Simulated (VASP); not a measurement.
# CrRu (P-6m2) in VASP: further runs

Runs on CrRu. Level: PBEsol. Tasks: single point.

Program: VASP 6.6.1. These are calculated values, not measurements. Logs are shortened: lines on timing, memory, paths and dates and some standing lists are left out, and cuts for length are marked.

### Step 1. The cell of the first run

It takes space group P-6m2 (No. 187, hexagonal). Conventional cell: a = 2.664 Å, b = 2.664 Å, c = 4.218 Å, α = 90.00°, β = 90.00°, γ = 120.00°. Cr (site symmetry -6m2) has 6 Ru at 2.61 Å and 6 Cr at 2.66 Å within 3.4 Å. Within 3.4 Å of Ru (site symmetry -6m2) lie 6 Cr at 2.61 Å and 6 Ru at 2.66 Å.

### Step 2. Single point, PBEsol, collinear spin, ferromagnetic start

File INCAR:

```
PREC     = Accurate       # precision mode
ENCUT    = 520            # plane-wave cutoff, eV
EDIFF    = 1E-6           # SCF threshold, eV
ISMEAR   = 1              # smearing method
SIGMA    = 0.1            # smearing width, eV
LREAL    = False          # projectors in reciprocal space
LASPH    = True           # aspherical terms in the spheres
NELM     = 150            # most SCF steps
ALGO     = Normal         # electronic algorithm
ISIF     = 2              # what is computed and relaxed
LWAVE    = False          # write WAVECAR
LCHARG   = False          # write CHGCAR
ISPIN    = 2              # spin polarisation
MAGMOM   = 3 0            # initial moments
LORBIT   = 11             # projections on sites
LMAXMIX  = 4              # l up to which the mixer works
GGA      = PS             # functional
NBANDS   = 24             # bands
```

File KPOINTS:

```
Automatic mesh
0
Gamma
  10 10 6
```

File POSCAR:

```
CrRu
1.0
    2.6637480000      0.0000000000      0.0000000000
   -1.3318740000      2.3068730000      0.0000000000
    0.0000000000      0.0000000000      4.2180140000
Cr Ru
1 1
Direct
    0.6666666667      0.3333333333      0.0000000000
    0.3333333333      0.6666666667      0.5000000000
```

Potentials or basis: VASP PAW PBE potentials, release 64 (Cr_pv, Ru_pv).

Run with:

```console
$ cat potpaw_PBE.64/Cr_pv/POTCAR potpaw_PBE.64/Ru_pv/POTCAR > POTCAR
$ mpirun -np 1 vasp_std > vasp.out
```

OUTCAR:

```text
PREC = Accurate
   ENCUT = 520
   EDIFF = 1E-6
   ISMEAR = 1
   LREAL = False
   LASPH = True
   NELM = 150
   ISIF = 2
   ISPIN = 2
   LORBIT = 11
   GGA = PS

 ion  position               nearest neighbor table
   1  0.667  0.333  0.000-   2 2.61   2 2.61   2 2.61   2 2.61   2 2.61   2 2.61
   2  0.333  0.667  0.500-   1 2.61   1 2.61   1 2.61   1 2.61   1 2.61   1 2.61

  LATTYP: Found a hexagonal cell.
 ALAT       =     2.6637480000
 C/A-ratio  =     1.5834883780

  Lattice vectors:

 A1 = (   2.6637480000,   0.0000000000,   0.0000000000)
 A2 = (  -1.3318740000,   2.3068730000,   0.0000000000)
 A3 = (   0.0000000000,   0.0000000000,   4.2180140000)

Analysis of symmetry for initial positions (statically):
=====================================================================
 Subroutine PRICEL returns:
 Original cell was already a primitive cell.

 Routine SETGRP: Setting up the symmetry group for a
 hexagonal supercell.

 Subroutine GETGRP returns: Found 12 space group operations
 (whereof 12 operations were pure point group operations)
 out of a pool of 24 trial point group operations.

The static configuration has the point symmetry D_3h.

Analysis of symmetry for dynamics (positions and initial velocities):
=====================================================================
 Subroutine PRICEL returns:
 Original cell was already a primitive cell.

 Routine SETGRP: Setting up the symmetry group for a
 hexagonal supercell.

 Subroutine GETGRP returns: Found 12 space group operations
 (whereof 12 operations were pure point group operations)
 out of a pool of 24 trial point group operations.

The dynamic configuration has the point symmetry D_3h.

Analysis of structural, dynamic, and magnetic symmetry:
=====================================================================
 Subroutine PRICEL returns:
 Original cell was already a primitive cell.

 Routine SETGRP: Setting up the symmetry group for a
 hexagonal supercell.

 Subroutine GETGRP returns: Found 12 space group operations
 (whereof 12 operations were pure point group operations)
 out of a pool of 24 trial point group operations.

The overall configuration has the point symmetry D_3h.

 Subroutine INISYM returns: Found 12 space group operations
 (whereof 12 operations are pure point group operations),
 and found     1 'primitive' translations

----------------------------------------------------------------------------------------

                                     Primitive cell

  volume of cell :      25.9194

  direct lattice vectors                    reciprocal lattice vectors
     2.663748000  0.000000000  0.000000000     0.375410887  0.216743618  0.000000000
    -1.331874000  2.306873000  0.000000000     0.000000000  0.433487236  0.000000000
     0.000000000  0.000000000  4.218014000     0.000000000  0.000000000  0.237078398

  length of vectors
     2.663748000  2.663747621  4.218014000     0.433487174  0.433487236  0.237078398

  position of ions in fractional coordinates (direct lattice)
     0.666666667  0.333333333  0.000000000
     0.333333333  0.666666667  0.500000000

  ion indices of the primitive-cell ions
   primitive index   ion index
                 1           1
                 2           2

----------------------------------------------------------------------------------------

 KPOINTS: Automatic mesh

Automatic generation of k-mesh.
 Grid dimensions read from file:
 generate k-points for:   10   10    6

 Generating k-lattice:

  Cartesian coordinates                     Fractional coordinates (reciprocal lattice)
     0.037541089  0.021674362  0.000000000     0.100000000 -0.000000000  0.000000000
     0.000000000  0.043348724  0.000000000     0.000000000  0.100000000  0.000000000
     0.000000000  0.000000000  0.039513066     0.000000000  0.000000000  0.166666667

  Length of vectors
     0.043348717  0.043348724  0.039513066

  Shift w.r.t. Gamma in fractional coordinates (k-lattice)
     0.000000000  0.000000000  0.000000000

 Subroutine IBZKPT returns following result:
 ===========================================

 Found     56 irreducible k-points:

 Following reciprocal coordinates:
            Coordinates               Weight
  0.000000  0.000000  0.000000      1.000000
  0.100000 -0.000000  0.000000      6.000000
  0.200000 -0.000000  0.000000      6.000000
  0.300000  0.000000  0.000000      6.000000
  0.400000 -0.000000  0.000000      6.000000
  0.500000 -0.000000  0.000000      3.000000
[... 16 lines left out ...]
  0.300000  0.100000  0.166667     24.000000
  0.400000  0.100000  0.166667     24.000000
 [... further k-points ...]
   k-points           NKPTS =     56   k-points in BZ     NKDIM =     56   number of bands    NBANDS=     24
   number of dos      NEDOS =    301   number of ions     NIONS =      2
   total plane-waves  NPLWV =  12800
   dimension x,y,z NGX =    20 NGY =   20 NGZ =   32
   dimension x,y,z NGXF=    40 NGYF=   40 NGZF=   64
   ions per type =               1   1
   NGX,Y,Z   is equivalent  to a cutoff of  12.48, 12.48, 12.61 a.u.
   NGXF,Y,Z  is equivalent  to a cutoff of  24.96, 24.96, 25.22 a.u.
 SYSTEM =  unknown system
   PREC   = accura    normal or accurate (medium, high low for compatibility)
   ISTART =      0    job   : 0-new  1-cont  2-samecut
   ICHARG =      2    charge: 1-file 2-atom 10-const
   ISPIN  =      2    spin polarized calculation?
   LNONCOLLINEAR =      F non collinear calculations
   LSORBIT =      F    spin-orbit coupling
   LASPH  =      T    aspherical Exc in radial PAW
   ENCUT  =  520.0 eV  38.22 Ry    6.18 a.u.   4.95  4.95  7.84*2*pi/ulx,y,z
   NELM   =    150;   NELMIN=  2; NELMDL= -5     # of ELM steps
   EDIFF  = 0.1E-05   stopping-criterion for ELM
   LREAL  =      F    real-space projection
   EDIFFG = 0.1E-04   stopping-criterion for IOM
   NSW    =      0    number of steps for IOM
   IBRION =     -1    ionic relax: 0-MD 1-quasi-New 2-CG
   NFREE  =      0    steps in history (QN), initial steepest desc. (CG)
   ISIF   =      2    stress and relaxation
   ISYM   =      2    0-nonsym 1-usesym 2-fastsym
   POTIM  = 0.5000    time-step for ionic-motion
   TEBEG  =    0.0;   TEEND  =   0.0 temperature during run
   PSTRESS=    0.0 pullay stress
   NELECT =      26.0000    total number of electrons
   NUPDOWN=      -1.0000    fix difference up-down
   EMIN   =  10.00;   EMAX   =-10.00  energy-range for DOS
   EFERMI =   0.00;   METHOD = LEGACY
   ISMEAR =     1;   SIGMA  =   0.10  broadening in eV -4-tet -1-fermi 0-gaus
   EFERMI_NEDOS =   21; number of points for ismear=-14 and -15
   IALGO  =     38    algorithm
   IMIX   =      4    mixing-type and parameters
     AMIX     =   0.40;   BMIX     =  1.00
     AMIX_MAG =   1.60;   BMIX_MAG =  1.00
  volume/ion in A,a.u.               =      12.96        87.46
  Fermi-wavevector in a.u.,A,eV,Ry     =   1.638794  3.096871 36.540424  2.685645
  Thomas-Fermi vector in A             =   2.729707
   LORBIT       =     11    0 simple, 1 ext, 2 COOP (PROOUT), +10 PAW based schemes
   GGA     = PS    functional components
   LHFCALC =     F    Hartree Fock is set to
   AEXX    =    0.0000 exact exchange contribution
   IVDW    =     0    specifies the selected vdW correction
   LEPSILON=     F    determine dielectric tensor
   LRPA    =     F    only Hartree local field effects (RPA)
 spin polarized calculation
 Methfessel and Paxton  Order N= 1 SIGMA  =   0.10
  energy-cutoff  :      520.00
  volume of cell :       25.92
 maximum number of plane-waves:       712
 NGX is ok and might be reduce to    20
   NGX =  9   NGY =  9   NGZ = 15

 number of electron      25.9999997 magnetization       0.0013180

 Free energy of the ion-electron system (eV)
  ---------------------------------------------------
  ext. energy  EPLUGINS =         0.00000000
  ---------------------------------------------------
  free energy    TOTEN  =       -20.08571366 eV

  energy without entropy =      -20.08557865  energy(sigma->0) =      -20.08566866

 E-fermi :  11.0944     XC(G=0): -13.8698

 val. band max:       11.0938842461   @ k =   0.1000  -0.0000   0.1667
 cond. band min:      11.1470893636   @ k =   0.3000   0.1000   0.5000
 fundamental gap:      0.0532051174
 Fermi energy:        11.0944308846

 spin component 1

 k-point     1 :       0.0000    0.0000    0.0000
  band No.  band energies     occupation
      1     -32.0324      1.00000
      2     -31.3066      1.00000
      3     -31.3066      1.00000
      4     -31.0734      1.00000
      5     -31.0734      1.00000
      6     -31.0529      1.00000
[... 16 lines left out ...]
     23      30.8285      0.00000
     24      31.7604      0.00000

 k-point     2 :       0.1000   -0.0000    0.0000
  band No.  band energies     occupation
      1     -32.0040      1.00000
      2     -31.3543      1.00000
      3     -31.3214      1.00000
      4     -31.1551      1.00000
      5     -31.0885      1.00000
      6     -31.0643      1.00000
[... 586 lines left out ...]
 k-point    24 :       0.4000    0.1000    0.1667
  band No.  band energies     occupation
      1     -31.9851      1.00000
      2     -31.7285      1.00000
      3     -31.5983      1.00000
      4     -31.4743      1.00000
      5     -31.2837      1.00000
      6     -31.2177      1.00000
[... 16 lines left out ...]
     23      24.4060      0.00000
     24      26.6014      0.00000

 [... further k-points ...]

 spin component 2

 k-point     1 :       0.0000    0.0000    0.0000
  band No.  band energies     occupation
      1     -32.0318      1.00000
      2     -31.3054      1.00000
      3     -31.3054      1.00000
      4     -31.0733      1.00000
      5     -31.0733      1.00000
      6     -31.0526      1.00000
[... 16 lines left out ...]
     23      30.8287      0.00000
     24      31.7609      0.00000

 k-point     2 :       0.1000   -0.0000    0.0000
  band No.  band energies     occupation
      1     -32.0034      1.00000
      2     -31.3531      1.00000
      3     -31.3202      1.00000
      4     -31.1550      1.00000
      5     -31.0884      1.00000
      6     -31.0640      1.00000
[... 586 lines left out ...]
 k-point    24 :       0.4000    0.1000    0.1667
  band No.  band energies     occupation
      1     -31.9849      1.00000
      2     -31.7275      1.00000
      3     -31.5974      1.00000
      4     -31.4734      1.00000
      5     -31.2834      1.00000
      6     -31.2175      1.00000
[... 16 lines left out ...]
     23      24.4064      0.00000
     24      26.6017      0.00000

 [... further k-points ...]
[... 5 lines left out ...]
  --------------------------------------------------------------------------------------
  -------------------------------------------------------------------------------------
  Total       -1.7310968     -1.7310961     -1.9791087     -0.0000000     -0.0000000      0.0000000
  in kB     -107.0057442   -107.0057036   -122.3363113     -0.0000000     -0.0000000      0.0000000
  external PRESSURE =    -112.1159197 kB  Pullay stress =       0.0000000 kB

 VOLUME and BASIS-vectors are now :
 -----------------------------------------------------------------------------
  energy-cutoff  :      520.00
  volume of cell :       25.92
      direct lattice vectors                 reciprocal lattice vectors
     2.663748000  0.000000000  0.000000000     0.375410887  0.216743618  0.000000000
    -1.331874000  2.306873000  0.000000000     0.000000000  0.433487236  0.000000000
     0.000000000  0.000000000  4.218014000     0.000000000  0.000000000  0.237078398

 POSITION                                       TOTAL-FORCE (eV/Angst)
 -----------------------------------------------------------------------------------
      1.33187      0.76896      0.00000        -0.000000      0.000000      0.000000
     -0.00000      1.53792      2.10901         0.000000      0.000000      0.000000
 -----------------------------------------------------------------------------------
    total drift:                                0.000001      0.000000     -0.000000

  FREE ENERGIE OF THE ION-ELECTRON SYSTEM (eV)
  ---------------------------------------------------
  free  energy   TOTEN  =       -20.0857136632 eV

  energy  without entropy=      -20.0855786477  energy(sigma->0) =      -20.08566866

 total charge

# of ion       s       p       d       tot
------------------------------------------
    1        0.397   6.338   4.151  10.886
    2        0.426   6.317   5.988  12.731
--------------------------------------------------
tot          0.823  12.656  10.139  23.618

 magnetization (x)

# of ion       s       p       d       tot
------------------------------------------
    1        0.000   0.000   0.001   0.001
    2       -0.000   0.000  -0.000  -0.000
--------------------------------------------------
tot          0.000   0.000   0.001   0.001
```

Wall time 66 s (1 thread of Intel Xeon Platinum 8259CL at 2.50GHz (Skylake/Cascade Lake), shared host); peak memory 0.18 GiB.

What came out:

```yaml
Free_energy: -20.0857 eV
Pressure: -11.2 GPa
Band_gap_on_the_k_mesh: zero (filled and empty bands overlap)
Net_moment: 0.00 μB per cell
Valence_electrons_inside_the_program's_atomic_spheres: Cr 10.89; Ru 12.73
```

Stress tensor (GPa, compression positive):
```
-10.70   0.00   0.00
  0.00 -10.70   0.00
  0.00   0.00 -12.23
```

Levels at points of the mesh, in eV from the Fermi level:
Spin up:
```csv
k point,band 10,band 11,band 12,band 13,band 14,band 15,band 16,band 17
"(0.00, 0.00, 0.00)",-2.04,-0.84,-0.25,-0.25,-0.06,-0.06,1.34,1.92
"(0.50, 0.00, 0.00)",-1.69,-1.30,-0.70,-0.16,2.07,2.40,2.45,4.06
"(0.00, 0.00, 0.50)",-2.24,-2.24,-0.88,-0.88,-0.87,1.35,1.35,1.52
"(0.50, 0.00, 0.50)",-2.14,-0.52,0.55,1.04,1.05,2.24,2.30,3.31
```
Spin down:
| k point | band 10 | band 11 | band 12 | band 13 | band 14 | band 15 | band 16 | band 17 |
| --- | --- | --- | --- | --- | --- | --- | --- | --- |
| (0.00, 0.00, 0.00) | -2.04 | -0.84 | -0.25 | -0.25 | -0.05 | -0.05 | 1.34 | 1.92 |
| (0.50, 0.00, 0.00) | -1.69 | -1.30 | -0.70 | -0.16 | 2.07 | 2.40 | 2.45 | 4.06 |
| (0.00, 0.00, 0.50) | -2.24 | -2.24 | -0.88 | -0.88 | -0.87 | 1.35 | 1.35 | 1.52 |
| (0.50, 0.00, 0.50) | -2.14 | -0.52 | 0.55 | 1.04 | 1.05 | 2.24 | 2.30 | 3.31 |

Caveat: the starting moments collapsed, and a magnetic state may lie lower; the PAW data sets were made with another functional, which shifts forces and pressure a little.

### Step 3. Single point, PBEsol, collinear spin, ferromagnetic start

This run uses another cell than the first one, of 13.35 Å³/atom, 1.030 times its volume.

File INCAR:

```
SYSTEM = CrRu
PREC = Accurate
ENCUT = 520
EDIFF = 1E-6
ISMEAR = 1
SIGMA = 0.1
LREAL = .FALSE.
LASPH = .TRUE.
NELM = 150
ALGO = Normal
ISIF = 2
LWAVE = .FALSE.
LCHARG = .FALSE.
ISPIN = 2
MAGMOM = 3 0
LORBIT = 11
LMAXMIX = 4
GGA = PS
NBANDS = 24
```

File KPOINTS:

```
regular mesh
0
G
  10 10 6
  0 0 0
```

File POSCAR:

```
CrRu
1.0
    2.6901234579      0.0000000000      0.0000000000
   -1.3450617289      2.3297148122      0.0000000000
    0.0000000000      0.0000000000      4.2597792310
Cr Ru
1 1
Direct
    0.6666666667      0.3333333333      0.0000000000
    0.3333333333      0.6666666667      0.5000000000
```

Potentials or basis: VASP PAW PBE potentials, release 64 (Cr_pv, Ru_pv).

Run with:

```console
$ cat potpaw_PBE.64/Cr_pv/POTCAR potpaw_PBE.64/Ru_pv/POTCAR > POTCAR
$ mpirun -np 1 vasp_std > vasp.out
```

Wall time 67 s (1 thread of Intel Xeon Platinum 8259CL at 2.50GHz (Skylake/Cascade Lake), shared host); peak memory 0.18 GiB.

Results (log left out):

```yaml
Free_energy: -20.0144 eV
Pressure: -18.2 GPa
Band_gap_on_the_k_mesh: zero (filled and empty bands overlap)
Net_moment: 0.01 μB per cell
Valence_electrons_inside_the_program's_atomic_spheres: Cr 10.83; Ru 12.67
```

Stress tensor (GPa, compression positive):
```
-17.62   0.00   0.00
  0.00 -17.62   0.00
  0.00   0.00 -19.21
```

Levels at points of the mesh, in eV from the Fermi level:
Spin up:
| k point | band 9 | band 10 | band 11 | band 12 | band 13 | band 14 | band 15 | band 16 | band 17 | band 18 |
| --- | --- | --- | --- | --- | --- | --- | --- | --- | --- | --- |
| (0.00, 0.00, 0.00) | -1.95 | -1.95 | -0.81 | -0.24 | -0.24 | -0.05 | -0.05 | 1.28 | 1.84 | 1.84 |
| (0.50, 0.00, 0.00) | -3.56 | -1.62 | -1.27 | -0.68 | -0.16 | 1.98 | 2.29 | 2.34 | 3.90 | 5.93 |
| (0.00, 0.00, 0.50) | -2.35 | -2.14 | -2.14 | -0.84 | -0.84 | -0.84 | 1.29 | 1.29 | 1.45 | 1.45 |
| (0.50, 0.00, 0.50) | -3.09 | -2.05 | -0.49 | 0.53 | 1.00 | 1.00 | 2.13 | 2.20 | 3.19 | 3.59 |
Spin down:
```tsv
k point	band 9	band 10	band 11	band 12	band 13	band 14	band 15	band 16	band 17	band 18
(0.00, 0.00, 0.00)	-1.95	-1.95	-0.80	-0.24	-0.24	-0.04	-0.04	1.28	1.85	1.85
(0.50, 0.00, 0.00)	-3.56	-1.61	-1.27	-0.68	-0.15	1.98	2.30	2.35	3.90	5.93
(0.00, 0.00, 0.50)	-2.35	-2.14	-2.14	-0.84	-0.84	-0.83	1.29	1.29	1.46	1.46
(0.50, 0.00, 0.50)	-3.08	-2.05	-0.49	0.54	1.00	1.00	2.13	2.21	3.19	3.59
```

Caveat: the starting moments collapsed, and a magnetic state may lie lower; the PAW data sets were made with another functional, which shifts forces and pressure a little.

(Continued in part 2 of 2.)
